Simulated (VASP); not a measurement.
# LaEuAl4 (F-43m) in VASP: single point with PBEsol

Aim: the single point of LaEuAl4 with PBEsol.

All numbers are computed with VASP 6.6.1; they aren't measurements. Logs are shortened: lines on timing, memory, paths and dates and some standing lists are left out, and cuts for length are marked.

### Step 1. The cell of the first run

It takes space group F-43m (No. 216, cubic). Conventional cell: a = 7.997 Å, b = 7.997 Å, c = 7.997 Å, α = 90.00°, β = 90.00°, γ = 90.00°. Within 3.7 Å of Al (site symmetry 3m) lie 6 Al at 2.83 Å and 3 Eu at 3.32 Å and 3 La at 3.32 Å. Eu (site symmetry -43m) has 12 Al at 3.32 Å and 4 La at 3.46 Å within 4.4 Å. La (site symmetry -43m) has 12 Al at 3.32 Å and 4 Eu at 3.46 Å within 4.4 Å.

### Step 2. Single point, PBEsol, collinear spin, ferromagnetic start

The input, INCAR:

```
PREC = Accurate
ENCUT = 520
EDIFF = 1E-6
ISMEAR = 0
SIGMA = 0.05
LREAL = F
LASPH = T
NELM = 150
ALGO = Normal
ISIF = 2
LWAVE = F
LCHARG = F
ISPIN = 2
MAGMOM = 0 0 0 0 7.48 0
LORBIT = 11
LMAXMIX = 6
GGA = PS
NBANDS = 33
```

The input, KPOINTS:

```
Automatic mesh
0
Gamma
  8 8 8
```

The input, POSCAR:

```
LaEuAl4
1.0
    0.0000000000      3.9985153685      3.9985153685
    3.9985153685      0.0000000000      3.9985153685
    3.9985153685      3.9985153685      0.0000000000
Al Eu La
4 1 1
Direct
    0.8749383124      0.3751850629      0.8749383124
    0.8749383124      0.8749383124      0.3751850629
    0.8749383124      0.8749383124      0.8749383124
    0.3751850629      0.8749383124      0.8749383124
    0.5000000000      0.5000000000      0.5000000000
    0.2500000000      0.2500000000      0.2500000000
```

Potentials or basis: VASP PAW PBE potentials, release 64 (Al, Eu, La).

Launch:

```bash
> cat potpaw_PBE.64/Al/POTCAR potpaw_PBE.64/Eu/POTCAR potpaw_PBE.64/La/POTCAR > POTCAR
> mpirun -np 1 vasp_std > vasp.out
```

OUTCAR:

```text
PREC = Accurate
   ENCUT = 520
   EDIFF = 1E-6
   ISMEAR = 0
   LREAL = F
   LASPH = T
   NELM = 150
   ISIF = 2
   ISPIN = 2
   LORBIT = 11
   GGA = PS

 ion  position               nearest neighbor table
   1  0.875  0.375  0.875-   2 2.83   3 2.83   4 2.83   4 2.83   2 2.83   3 2.83   5 3.32   5 3.32
                             5 3.32   6 3.32   6 3.32   6 3.32
   2  0.875  0.875  0.375-   1 2.83   3 2.83   4 2.83   1 2.83   4 2.83   3 2.83   5 3.32   5 3.32
                             5 3.32   6 3.32   6 3.32   6 3.32
   3  0.875  0.875  0.875-   1 2.83   2 2.83   4 2.83   4 2.83   1 2.83   2 2.83   5 3.32   5 3.32
                             5 3.32   6 3.32   6 3.32   6 3.32
   4  0.375  0.875  0.875-   1 2.83   2 2.83   3 2.83   1 2.83   2 2.83   3 2.83   5 3.32   5 3.32
                             5 3.32   6 3.32   6 3.32   6 3.32
   5  0.500  0.500  0.500-   1 3.32   4 3.32   2 3.32   4 3.32   1 3.32   2 3.32   3 3.32   3 3.32
                             3 3.32   2 3.32   4 3.32   1 3.32   6 3.46   6 3.46   6 3.46   6 3.46
   6  0.250  0.250  0.250-   1 3.32   2 3.32   4 3.32   3 3.32   3 3.32   3 3.32   1 3.32   1 3.32
                             4 3.32   2 3.32   2 3.32   4 3.32   5 3.46   5 3.46   5 3.46   5 3.46

  LATTYP: Found a face centered cubic cell.
 ALAT       =     7.9970307370

  Lattice vectors:

 A1 = (   0.0000000000,   3.9985153685,   3.9985153685)
 A2 = (   3.9985153685,   0.0000000000,   3.9985153685)
 A3 = (   3.9985153685,   3.9985153685,   0.0000000000)

Analysis of symmetry for initial positions (statically):
=====================================================================
 Subroutine PRICEL returns:
 Original cell was already a primitive cell.

 Routine SETGRP: Setting up the symmetry group for a
 face centered cubic supercell.

 Subroutine GETGRP returns: Found 24 space group operations
 (whereof 24 operations were pure point group operations)
 out of a pool of 48 trial point group operations.

The static configuration has the point symmetry T_d .

Analysis of symmetry for dynamics (positions and initial velocities):
=====================================================================
 Subroutine PRICEL returns:
 Original cell was already a primitive cell.

 Routine SETGRP: Setting up the symmetry group for a
 face centered cubic supercell.

 Subroutine GETGRP returns: Found 24 space group operations
 (whereof 24 operations were pure point group operations)
 out of a pool of 48 trial point group operations.

[... 160 lines left out ...]
 number of electron      39.9999997 magnetization       7.1009779

 Free energy of the ion-electron system (eV)
  ---------------------------------------------------
  ext. energy  EPLUGINS =         0.00000000
  ---------------------------------------------------
  free energy    TOTEN  =       -36.32475212 eV

  energy without entropy =      -36.32183625  energy(sigma->0) =      -36.32329418

 E-fermi :   6.9596     XC(G=0): -10.3408

 val. band max:        6.9569801130   @ k =   0.5000   0.0000   0.0000
 cond. band min:       6.9927065274   @ k =   0.3750   0.3750   0.0000
 fundamental gap:      0.0357264144
 Fermi energy:         6.9596479300

 spin component 1

 k-point     1 :       0.0000    0.0000    0.0000
  band No.  band energies     occupation
      1     -34.1932      1.00000
      2     -25.3828      1.00000
      3     -13.0029      1.00000
      4     -13.0029      1.00000
      5     -13.0029      1.00000
      6      -9.2284      1.00000
[... 829 lines left out ...]
     31       9.2035      0.00000
     32       9.2924      0.00000

 [... further k-points ...]

 spin component 2

 k-point     1 :       0.0000    0.0000    0.0000
  band No.  band energies     occupation
      1     -31.1734      1.00000
      2     -25.3444      1.00000
      3     -10.8333      1.00000
      4     -10.8333      1.00000
      5     -10.8333      1.00000
      6      -9.1767      1.00000
[... 829 lines left out ...]
     31      10.7753      0.00000
     32      10.9906      0.00000

 [... further k-points ...]

 [bands above 32 left out]

------------------------ aborting loop because EDIFF is reached ----------------------------------------

  FORCE on cell =-STRESS in cart. coord.  units (eV):
  Direction    XX          YY          ZZ          XY          YZ          ZX
  --------------------------------------------------------------------------------------
  -------------------------------------------------------------------------------------
  Total       -0.0359743     -0.0359743     -0.0359743      0.0000000      0.0000000     -0.0000000
  in kB       -0.4507925     -0.4507925     -0.4507925      0.0000000      0.0000000     -0.0000000
  external PRESSURE =      -0.4507925 kB  Pullay stress =       0.0000000 kB

 VOLUME and BASIS-vectors are now :
 -----------------------------------------------------------------------------
  energy-cutoff  :      520.00
  volume of cell :      127.86
      direct lattice vectors                 reciprocal lattice vectors
     0.000000000  3.998515369  3.998515369    -0.125046412  0.125046412  0.125046412
     3.998515369  0.000000000  3.998515369     0.125046412 -0.125046412  0.125046412
     3.998515369  3.998515369  0.000000000     0.125046412  0.125046412 -0.125046412

 POSITION                                       TOTAL-FORCE (eV/Angst)
 -----------------------------------------------------------------------------------
      4.99864      6.99691      4.99864         0.001031     -0.001031      0.001031
      4.99864      4.99864      6.99691         0.001031      0.001031     -0.001031
      6.99691      6.99691      6.99691        -0.001031     -0.001031     -0.001031
      6.99691      4.99864      4.99864        -0.001031      0.001031      0.001031
      3.99852      3.99852      3.99852         0.000000     -0.000000     -0.000000
      1.99926      1.99926      1.99926         0.000000     -0.000000     -0.000000
 -----------------------------------------------------------------------------------
    total drift:                               -0.000000     -0.000000      0.000000

  FREE ENERGIE OF THE ION-ELECTRON SYSTEM (eV)
  ---------------------------------------------------
  free  energy   TOTEN  =       -36.3247521168 eV

  energy  without entropy=      -36.3218362481  energy(sigma->0) =      -36.32329418

 total charge

# of ion       s       p       d       f       tot
--------------------------------------------------
    1        0.426   0.368   0.000   0.000   0.794
    2        0.426   0.368   0.000   0.000   0.794
    3        0.426   0.368   0.000   0.000   0.794
    4        0.426   0.368   0.000   0.000   0.794
    5        2.051   5.687   0.508   6.523  14.769
    6        2.055   5.584   0.895   0.131   8.664
--------------------------------------------------
tot          5.809  12.745   1.403   6.653  26.609

 magnetization (x)

# of ion       s       p       d       f       tot
--------------------------------------------------
    1       -0.004   0.001   0.000   0.000  -0.003
    2       -0.004   0.001   0.000   0.000  -0.003
    3       -0.004   0.001   0.000   0.000  -0.003
    4       -0.004   0.001   0.000   0.000  -0.003
    5       -0.002  -0.086   0.135   6.490   6.536
    6        0.007   0.002   0.021   0.022   0.051
--------------------------------------------------
tot         -0.012  -0.080   0.155   6.511   6.574
```

OSZICAR:

```text
N       E                     dE             d eps       ncg     rms          rms(c)
DAV:   1     0.317033703095E+03    0.31703E+03   -0.13620E+04  4868   0.334E+03
DAV:   2     0.379432977642E+02   -0.27909E+03   -0.25204E+03  5310   0.343E+02
[... 25 lines left out ...]
DAV:  28    -0.363247889476E+02    0.64959E-05   -0.62105E-06  5286   0.310E-02    0.431E-01
DAV:  29    -0.363247679169E+02    0.21031E-04   -0.34091E-05  7149   0.775E-02    0.290E-01
DAV:  30    -0.363247631383E+02    0.47786E-05   -0.60664E-06  6236   0.241E-02    0.237E-01
DAV:  31    -0.363247566962E+02    0.64421E-05   -0.11384E-05  6794   0.378E-02    0.142E-01
DAV:  32    -0.363247528646E+02    0.38316E-05   -0.92249E-06  5841   0.492E-02    0.662E-02
DAV:  33    -0.363247521168E+02    0.74778E-06   -0.49663E-06  4976   0.370E-02
   1 F= -.36324752E+02 E0= -.36323294E+02  d E =-.291587E-02  mag=     7.1011
```

Run time: 17 min. Hardware: 1 thread of Intel Xeon 6975P-C, shared host; peak memory 0.48 GiB.

What came out:

* Free energy: -36.3248 eV
* Pressure: 0.0 GPa
* Net moment: 7.10 μB per cell
* Site moments: Al -0.00; Eu +6.54; La +0.05 μB
* Valence electrons inside the program's atomic spheres: Al 0.79; Eu 14.77; La 8.66

Levels at points of the mesh, in eV from the Fermi level:
Spin up:
```csv
k point,band 21,band 22,band 23,band 24,band 25,band 26
"(0.00, 0.00, 0.00)",-0.39,-0.39,-0.33,-0.33,-0.33,1.12
"(0.50, 0.00, 0.00)",-0.37,-0.37,0.00,0.12,0.12,1.68
"(0.50, 0.50, 0.00)",-0.38,-0.27,0.29,0.68,0.68,0.74
```
Spin down:
```csv
k point,band 13,band 14,band 15,band 16,band 17,band 18,band 19,band 20
"(0.00, 0.00, 0.00)",-2.77,-2.07,-2.07,-1.89,-1.89,-1.89,1.34,2.40
"(0.50, 0.00, 0.00)",-2.89,-1.43,-1.43,0.29,0.36,0.36,1.64,1.64
"(0.50, 0.50, 0.00)",-2.80,-2.50,-0.32,0.10,0.71,0.71,0.74,0.94
```

Caveat: the PAW data sets were made with another functional, which shifts forces and pressure a little; spin-orbit coupling is left out, which moves the levels of the heavy elements; without U or exact exchange the f levels are misplaced, which can shift volumes. The state reached can hang on the start; a lower one may exist.
